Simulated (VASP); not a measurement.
# Shielding tensors and field gradients of KF (Carobbiite)

Aim: NMR shielding tensors and field gradients of KF (Carobbiite). The cell is of the rock-salt type, one of the forms listed for this formula. The start is a cell from a database of measured crystal structures.

Program: VASP 6.6.1. Level of theory: PBE; plane waves and PAW (K_sv, F), in the first sound run; inputs show where later runs differ. Results are calculated unless marked as measured.

## (1) Starting point

The structure is cubic, space group Fm-3m (No. 225). Conventional cell: a = 5.344 Å, b = 5.344 Å, c = 5.344 Å, α = 90.00°, β = 90.00°, γ = 90.00°. K has 6 F at 2.67 Å nearest. F has 6 K at 2.67 Å nearest. Farther neighbours and most contacts between anions are not listed.

Structure file:

```cif
data_structure
_symmetry_space_group_name_H-M 'P 1'
_symmetry_Int_Tables_number 1
_cell_length_a 3.7786
_cell_length_b 3.7786
_cell_length_c 3.7786
_cell_angle_alpha 60.000
_cell_angle_beta 60.000
_cell_angle_gamma 60.000
_cell_volume 38.15
loop_
_atom_site_label
_atom_site_type_symbol
_atom_site_fract_x
_atom_site_fract_y
_atom_site_fract_z
_atom_site_occupancy
K1 K 0.00000 0.00000 0.00000 1
F2 F 0.50000 0.50000 0.50000 1
```

## (2) Ground state

Linear response needs an insulator, so the gap is checked first.

Contents of INCAR:

```
SYSTEM = KF
PREC = Accurate
ENCUT = 520
EDIFF = 1E-07
NELM = 100
ISMEAR = 0
SIGMA = 0.01
LREAL = .FALSE.
ALGO = Normal
GGA = PE
NBANDS = 14
LORBIT = 11
LWAVE = .FALSE.
LCHARG = .FALSE.
KPAR = 2
```

Contents of POSCAR:

```
KF
1.0
    0.0000000000      2.6718500000      2.6718500000
    2.6718500000      0.0000000000      2.6718500000
    2.6718500000      2.6718500000      0.0000000000
K F
1 1
Direct
    0.0000000000      0.0000000000      0.0000000000
    0.5000000000      0.5000000000      0.5000000000
```

Contents of KPOINTS:

```
Automatic mesh
0
Gamma
6 6 6
0 0 0
```

Potentials, in the order of the species: K_sv and F (PBE family, release 64).

Run with:

```
$ mpirun -np 2 vasp_std
```

Output:

```text
[banner, memory and clock lines left out]
running    2 mpi-ranks, on    1 nodes
 distrk:  each k-point on    1 cores,    2 groups
 distr:  one band on    1 cores,    1 groups

 POSCAR found type information on POSCAR K F
 POSCAR found :  2 types and       2 ions
 LDA part: xc-table for (Slater+PW92), standard interpolation
 POSCAR, INCAR and KPOINTS ok, starting setup
 FFT: planning ... GRIDC
 FFT: planning ... GRID_SOFT
 FFT: planning ... GRID
 WAVECAR not read
 entering main loop
       N       E                     dE             d eps       ncg     rms          rms(c)
DAV:   1     0.108700049061E+03    0.10870E+03   -0.83476E+03   448   0.111E+03
DAV:   2    -0.507229800302E+01   -0.11377E+03   -0.10499E+03   586   0.301E+02
DAV:   3    -0.942570932687E+01   -0.43534E+01   -0.43341E+01   564   0.524E+01
DAV:   4    -0.955259113800E+01   -0.12688E+00   -0.12687E+00   634   0.797E+00
DAV:   5    -0.955350350597E+01   -0.91237E-03   -0.91236E-03   552   0.794E-01    0.633E+00
DAV:   6    -0.831989711927E+01    0.12336E+01   -0.37441E+00   484   0.158E+01    0.394E+00
DAV:   7    -0.829130908688E+01    0.28588E-01   -0.79096E-02   542   0.241E+00    0.228E+00
DAV:   8    -0.828790399077E+01    0.34051E-02   -0.54066E-02   502   0.241E+00    0.207E-01
DAV:   9    -0.828939953032E+01   -0.14955E-02   -0.49689E-03   544   0.584E-01    0.120E-01
DAV:  10    -0.828986641442E+01   -0.46688E-03   -0.56999E-04   516   0.207E-01    0.605E-02
DAV:  11    -0.829002149510E+01   -0.15508E-03   -0.17330E-04   460   0.105E-01    0.185E-02
DAV:  12    -0.829001529717E+01    0.61979E-05   -0.25562E-05   574   0.445E-02    0.475E-03
DAV:  13    -0.829001550442E+01   -0.20725E-06   -0.39565E-06   460   0.176E-02    0.265E-03
DAV:  14    -0.829001549956E+01    0.48626E-08   -0.22398E-07   556   0.504E-03
   1 F= -.82900155E+01 E0= -.82900155E+01  d E =-.456023E-38
```

The job ended after 7 s (2 MPI ranks of AMD EPYC 7R43, shared host; peak memory 0.24 GiB; 12 s of CPU time).

Lines that name or quote the potential files are left out of all logs, and their timing lines are given in words.

Parts of OUTCAR (step 2):

```text
ion  position               nearest neighbor table
   1  0.000  0.000  0.000-   2 2.67   2 2.67   2 2.67   2 2.67   2 2.67   2 2.67
   2  0.500  0.500  0.500-   1 2.67   1 2.67   1 2.67   1 2.67   1 2.67   1 2.67

  LATTYP: Found a face centered cubic cell.
 ALAT       =     5.3437000000

 Subroutine GETGRP returns: Found 48 space group operations
 (whereof 48 operations were pure point group operations)

The static configuration has the point symmetry O_h .

 Found     16 irreducible k-points:

   k-points           NKPTS =     16   k-points in BZ     NKDIM =     16   number of bands    NBANDS=     14

   dimension x,y,z NGX =    28 NGY =   28 NGZ =   28
   dimension x,y,z NGXF=    56 NGYF=   56 NGZF=   56

   ENCUT  =  520.0 eV  38.22 Ry    6.18 a.u.   7.03  7.03  7.03*2*pi/ulx,y,z

   NELECT =      16.0000    total number of electrons

 k-points in reciprocal lattice and weights: Automatic mesh
   0.00000000  0.00000000  0.00000000       0.005
   0.16666667  0.00000000  0.00000000       0.037
   0.33333333  0.00000000  0.00000000       0.037
   0.50000000  0.00000000  0.00000000       0.019
   0.16666667  0.16666667  0.00000000       0.028
   0.33333333  0.16666667  0.00000000       0.111
   0.50000000  0.16666667  0.00000000       0.111
  -0.33333333  0.16666667  0.00000000       0.111
  -0.16666667  0.16666667  0.00000000       0.056
[...]
-0.33333333  0.33333333  0.16666667       0.111
  -0.33333333  0.50000000  0.16666667       0.056

 average (electrostatic) potential at core
       1 -36.0909       2 -77.9501

 E-fermi :  -2.7158

 k-point     1 :       0.0000    0.0000    0.0000
  band No.  band energies     occupation
    ...
      4     -12.1924      2.00000
      5     -12.1924      2.00000
      6      -2.8046      2.00000
      7      -2.8046      2.00000
      8      -2.8046      2.00000
      9       3.3612      0.00000
     10       7.8747      0.00000
     11       7.8747      0.00000
     12       7.8747      0.00000
     13       9.5466      0.00000
    ...

 k-point     2 :       0.1667    0.0000    0.0000
  band No.  band energies     occupation
    ...
      4     -12.2018      2.00000
      5     -12.2018      2.00000
      6      -3.0369      2.00000
      7      -2.8940      2.00000
      8      -2.8940      2.00000
      9       4.1042      0.00000
     10       7.4935      0.00000
     11       8.2354      0.00000
     12       8.2354      0.00000
     13       9.8034      0.00000
    ...

 k-point     3 :       0.3333    0.0000    0.0000
  band No.  band energies     occupation
    ...
      4     -12.2201      2.00000
      5     -12.2201      2.00000
      6      -3.4266      2.00000
      7      -3.0672      2.00000
      8      -3.0672      2.00000
      9       5.6574      0.00000
     10       7.2796      0.00000
     11       8.9554      0.00000
     12       8.9554      0.00000
     13      10.6309      0.00000
    ...

  Total        0.3377308      0.3377308      0.3377308     -0.0000000      0.0000000     -0.0000000
  in kB       14.1845347     14.1845347     14.1845347     -0.0000000      0.0000000     -0.0000000
  external PRESSURE =      14.1845347 kB  Pullay stress =       0.0000000 kB

  energy-cutoff  :      520.00
  volume of cell :       38.15
      direct lattice vectors                 reciprocal lattice vectors
     0.000000000  2.671850000  2.671850000    -0.187136254  0.187136254  0.187136254
     2.671850000  0.000000000  2.671850000     0.187136254 -0.187136254  0.187136254
     2.671850000  2.671850000  0.000000000     0.187136254  0.187136254 -0.187136254

 POSITION                                       TOTAL-FORCE (eV/Angst)
 -----------------------------------------------------------------------------------
      0.00000      0.00000      0.00000         0.000000     -0.000000     -0.000000
      2.67185      2.67185      2.67185        -0.000000      0.000000      0.000000
 -----------------------------------------------------------------------------------
    total drift:                                0.000000      0.000000      0.000000

  FREE ENERGIE OF THE ION-ELECTRON SYSTEM (eV)
  ---------------------------------------------------
  free  energy   TOTEN  =        -8.2900154996 eV

  energy  without entropy=       -8.2900154996  energy(sigma->0) =       -8.29001550

 total charge
# of ion       s       p       d       tot
------------------------------------------
    1        1.958   5.593   0.033   7.584
    2        1.731   4.353   0.000   6.084
--------------------------------------------------
tot          3.689   9.946   0.033  13.668

[... 3 further parts left out ...]
```

The gap is read on the k-mesh alone, so it is an upper bound where the band edges lie off the mesh.

Numbers from this step:

| Property | Result |
| --- | --- |
| free energy (TOTEN) | -8.290 eV |
| Fermi energy | -2.716 eV |
| pressure | 1.418 GPa |
| gap on the k-mesh | 6.166 eV |
| least direct gap on the k-mesh | 6.166 eV |

The cell has a gap of 6.17 eV on this mesh.

[end of part 1 of 3]

[Lines on the potential files, build, host, timing and source positions are cut from VASP's logs without a mark.]

[Logs are printed without paths, hosts, clocks, repeated set-up lines and the standing remarks that a program may print on its own settings, such as how far it seeks lower states.]

[Hosts, paths, dates, database ids (printed as entryN), source tags and the programs' standing remarks are cut or masked in the printed files.]
